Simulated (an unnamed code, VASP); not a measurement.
# LiHF2 (R-3m): VASP beside the unnamed code

Aim: how closely do two programs agree when they are given the same cell, functional and k mesh? The cell is taken from a series of runs on this material, whose earlier steps may have relaxed, scaled, displaced or heated it; both programs get it as it stands.

Main program and level: unnamed code; plane waves, with VASP 6.6.1 beside it; HSE06.

## Step 1: The structure

The structure is trigonal, space group R-3m (No. 166). Conventional cell: a = 2.990 Å, b = 2.990 Å, c = 13.138 Å, α = 90.00°, β = 90.00°, γ = 120.00°. Nearest to Li lie 6 F at 2.02 Å. Nearest to H lie 2 F at 1.14 Å. F has 1 H at 1.14 Å and 3 Li at 2.02 Å nearest. Farther neighbours and most contacts between anions are not listed.

Structure file:

```cif
data_structure
_symmetry_space_group_name_H-M 'P 1'
_symmetry_Int_Tables_number 1
_cell_length_a 4.7074
_cell_length_b 4.7074
_cell_length_c 4.7074
_cell_angle_alpha 37.037
_cell_angle_beta 37.037
_cell_angle_gamma 37.037
_cell_volume 33.91
loop_
_atom_site_label
_atom_site_type_symbol
_atom_site_fract_x
_atom_site_fract_y
_atom_site_fract_z
_atom_site_occupancy
Li1 Li 0.00000 0.00000 0.00000 1
H2 H 0.50000 0.50000 0.50000 1
F3 F 0.41311 0.41311 0.41311 1
F4 F 0.58689 0.58689 0.58689 1
```

## Step 2: VASP: single point, HSE06

With cell and atoms fixed, the geometry can't cause a difference; cores, projectors, grids and the points listed under the comparison can.

Lines of VASP's logs that name or quote its potential files are left out.

The run reads the wave functions of an earlier VASP run, which isn't shown here.

File INCAR:

```
SYSTEM = LiHF2
PREC = Accurate
ENCUT = 650
EDIFF = 1E-06
NELM = 100
ISMEAR = -1
SIGMA = 0.01
LREAL = .FALSE.
ALGO = Normal
LHFCALC = .TRUE.
AEXX = 0.25
GGA = PE
HFSCREEN = 0.208
LASPH = .TRUE.
NBANDS = 15
PRECFOCK = Fast
LORBIT = 11
LWAVE = .FALSE.
LCHARG = .FALSE.
KPAR = 8
ISIF = 2
```

File POSCAR:

```
LiHF2
1.0
    1.4951153848      0.8632052866      4.3794274492
   -1.4951153848      0.8632052866      4.3794274492
    0.0000000000     -1.7264105231      4.3794274591
Li H F
1 1 2
Direct
    0.0000000000      0.0000000000      0.0000000000
    0.5000000000      0.5000000000      0.5000000000
    0.4131129436      0.4131129436      0.4131129436
    0.5868870564      0.5868870564      0.5868870564
```

File KPOINTS:

```
Automatic mesh
0
Gamma
7 7 7
0 0 0
```

The projector-augmented-wave data sets are Li_sv, H and F (PBE family, release 64).

The run is started by

```sh
$ mpirun -np 8 vasp_std
```

Numbers of over 12 decimals in the logs are rounded to 6 here.

What it wrote:

```text
[banner, memory and clock lines left out]
running    8 mpi-ranks, on    1 nodes
 distrk:  each k-point on    1 cores,    8 groups
 distr:  one band on    1 cores,    1 groups

 POSCAR found type information on POSCAR LiH F
 POSCAR found :  3 types and       4 ions
|                                                                             |
|           W    W    AA    RRRRR   N    N  II  N    N   GGGG   !!!           |
|           W    W   A  A   R    R  NN   N  II  NN   N  G    G  !!!           |
|           W    W  A    A  R    R  N N  N  II  N N  N  G       !!!           |
|           W WW W  AAAAAA  RRRRR   N  N N  II  N  N N  G  GGG   !            |
|           WW  WW  A    A  R   R   N   NN  II  N   NN  G    G                |
|           W    W  A    A  R    R  N    N  II  N    N   GGGG   !!!           |
|                                                                             |
|     For optimal performance we recommend to set                             |
|       NCORE = 2 up to number-of-cores-per-socket                            |
|     NCORE specifies how many cores store one orbital (NPAR=cpu/NCORE).      |
|     This setting can greatly improve the performance of VASP for DFT.       |
|     The default, NCORE=1 might be grossly inefficient on modern             |
|     multi-core architectures or massively parallel machines. Do your        |
|     Unfortunately you need to use the default for GW and RPA                |
|     calculations (for HF NCORE is supported but not extensively tested      |
|     yet).                                                                   |
|                                                                             |

 LDA part: xc-table for (Slater+PW92), standard interpolation
 found WAVECAR, reading the header
 POSCAR, INCAR and KPOINTS ok, starting setup
 FFT: planning ... GRIDC
 FFT: planning ... GRID_SOFT
 FFT: planning ... GRID
 reading WAVECAR
 the WAVECAR file was read successfully
 initial charge from wavefunction
 entering main loop
       N       E                     dE             d eps       ncg     rms          rms(c)
DAV:   1    -0.220627195395E+02   -0.22063E+02   -0.24564E-01  1320   0.664E+00    0.461E-01
DAV:   2    -0.220628663526E+02   -0.14681E-03   -0.15851E-02  1817   0.129E+00    0.285E-01
DAV:   3    -0.220616899644E+02    0.11764E-02   -0.21023E-03  1761   0.454E-01    0.181E-01
DAV:   4    -0.220615198447E+02    0.17012E-03   -0.15599E-04  1817   0.124E-01    0.115E-01
DAV:   5    -0.220614308834E+02    0.88961E-04   -0.41787E-05  1775   0.812E-02    0.640E-02
DAV:   6    -0.220614049343E+02    0.25949E-04   -0.13843E-05  1749   0.484E-02    0.356E-02
DAV:   7    -0.220613972193E+02    0.77150E-05   -0.28868E-06  1684   0.227E-02    0.208E-02
DAV:   8    -0.220613950661E+02    0.21532E-05   -0.10772E-06  1367   0.135E-02    0.125E-02
DAV:   9    -0.220613946306E+02    0.43550E-06   -0.52985E-07  1227   0.989E-03
   1 F= -.22061395E+02 E0= -.22061395E+02  d E =-.238884E-14
```

OUTCAR, selected parts (step 2):

```text
ion  position               nearest neighbor table
   1  0.000  0.000  0.000-   4 2.02   4 2.02   3 2.02   3 2.02   4 2.02   3 2.02
   2  0.500  0.500  0.500-   3 1.14   4 1.14
   3  0.413  0.413  0.413-   2 1.14   1 2.02   1 2.02   1 2.02
   4  0.587  0.587  0.587-   2 1.14   1 2.02   1 2.02   1 2.02

  LATTYP: Found a trigonal (rhomboedric) cell.
 ALAT       =     4.7074279775
 COS(alpha) =     0.7982506946

 Subroutine GETGRP returns: Found 12 space group operations
 (whereof 12 operations were pure point group operations)

The static configuration has the point symmetry D_3d.

 Found     44 irreducible k-points:

   k-points           NKPTS =     44   k-points in BZ     NKDIM =    343   number of bands    NBANDS=     15

   dimension x,y,z NGX =    40 NGY =   40 NGZ =   40
   dimension x,y,z NGXF=    80 NGYF=   80 NGZF=   80

   ENCUT  =  650.0 eV  47.77 Ry    6.91 a.u.   9.79  9.79  9.79*2*pi/ulx,y,z

   NELECT =      18.0000    total number of electrons

 k-points in reciprocal lattice and weights: Automatic mesh
   0.00000000  0.00000000  0.00000000       0.003
   0.14285714  0.00000000  0.00000000       0.017
   0.28571429  0.00000000 -0.00000000       0.017
   0.42857143 -0.00000000 -0.00000000       0.017
   0.14285714  0.14285714  0.00000000       0.017
   0.28571429  0.14285714  0.00000000       0.035
   0.42857143  0.14285714  0.00000000       0.035
  -0.42857143  0.14285714 -0.00000000       0.035
  -0.28571429  0.14285714  0.00000000       0.035
[...]
0.42857143  0.42857143  0.42857143       0.006
  -0.42857143  0.42857143  0.42857143       0.017

  exchange ACFDT corr.  =         0.00000000  see jH, gK, PRB 81, 115126

 average (electrostatic) potential at core
       1 -56.9565       2 -34.2188       3 -71.8321       4 -71.8321

 E-fermi :  -4.3629

 k-point     1 :       0.0000    0.0000    0.0000
  band No.  band energies     occupation
    ...
      5      -5.0776      2.00000
      6      -5.0776      2.00000
      7      -4.8726      2.00000
      8      -4.8726      2.00000
      9      -4.6756      2.00000
     10       5.8644      0.00000
     11      10.7731      0.00000
     12      15.0608      0.00000
     13      16.5424      0.00000
     14      17.8868      0.00000
    ...

 k-point     2 :       0.1429    0.0000    0.0000
  band No.  band energies     occupation
    ...
      5      -5.5525      2.00000
      6      -5.1485      2.00000
      7      -5.1209      2.00000
      8      -4.9434      2.00000
      9      -4.6838      2.00000
     10       6.4685      0.00000
     11      11.3982      0.00000
     12      14.7521      0.00000
     13      16.2757      0.00000
     14      17.5813      0.00000
    ...

 k-point     3 :       0.2857    0.0000   -0.0000
  band No.  band energies     occupation
    ...
      5      -6.4227      2.00000
      6      -5.6322      2.00000
      7      -5.2925      2.00000
      8      -5.1120      2.00000
      9      -4.7998      2.00000
     10       7.8311      0.00000
     11      12.7320      0.00000
     12      13.6410      0.00000
     13      15.8210      0.00000
     14      16.6115      0.00000
    ...

  Total       -0.0778234     -0.0778234     -0.6463822     -0.0000000     -0.0000000     -0.0000000
  in kB       -3.6767444     -3.6767444    -30.5381397     -0.0000000     -0.0000001     -0.0000000
  external PRESSURE =     -12.6305429 kB  Pullay stress =       0.0000000 kB

  energy-cutoff  :      650.00
  volume of cell :       33.91
      direct lattice vectors                 reciprocal lattice vectors
     1.495115385  0.863205287  4.379427449     0.334422350  0.193078834  0.076113449
    -1.495115385  0.863205287  4.379427449    -0.334422350  0.193078834  0.076113449
     0.000000000 -1.726410523  4.379427459     0.000000000 -0.386157667  0.076113452

 POSITION                                       TOTAL-FORCE (eV/Angst)
 -----------------------------------------------------------------------------------
      0.00000      0.00000      0.00000         0.000000     -0.000000     -0.000000
      0.00000      0.00000      6.56914         0.000000     -0.000000     -0.000000
      0.00000      0.00000      5.42759         0.000000      0.000000      0.293606
      0.00000      0.00000      7.71069         0.000000     -0.000000     -0.293606
 -----------------------------------------------------------------------------------
    total drift:                               -0.000000      0.000000     -0.000000

  FREE ENERGIE OF THE ION-ELECTRON SYSTEM (eV)
  ---------------------------------------------------
  free  energy   TOTEN  =       -22.0613946306 eV

  energy  without entropy=      -22.0613946306  energy(sigma->0) =      -22.06139463

 total charge
# of ion       s       p       d       tot
------------------------------------------
    1        2.011   0.042   0.000   2.052
    2        0.446   0.129   0.000   0.575
    3        1.738   4.457   0.000   6.195
    4        1.738   4.457   0.000   6.195
--------------------------------------------------
tot          5.933   9.086   0.000  15.019

[... 3 further parts left out ...]
```

The run ends at a pressure of -1.26 GPa, with forces up to 0.29 eV/Å.

(Continued in part 2 of 2.)

[Lines on the potential files, build, host, timing and source positions are cut from VASP's logs without a mark.]

[Logs are printed without paths, hosts, clocks, repeated set-up lines and the standing remarks that a program may print on its own settings, such as how far it seeks lower states.]

[Hosts, paths, dates, database ids (printed as entryN), source tags and the programs' standing remarks are cut or masked in the printed files.]

[VASP runs that did not converge can be left out without a line of their own.]
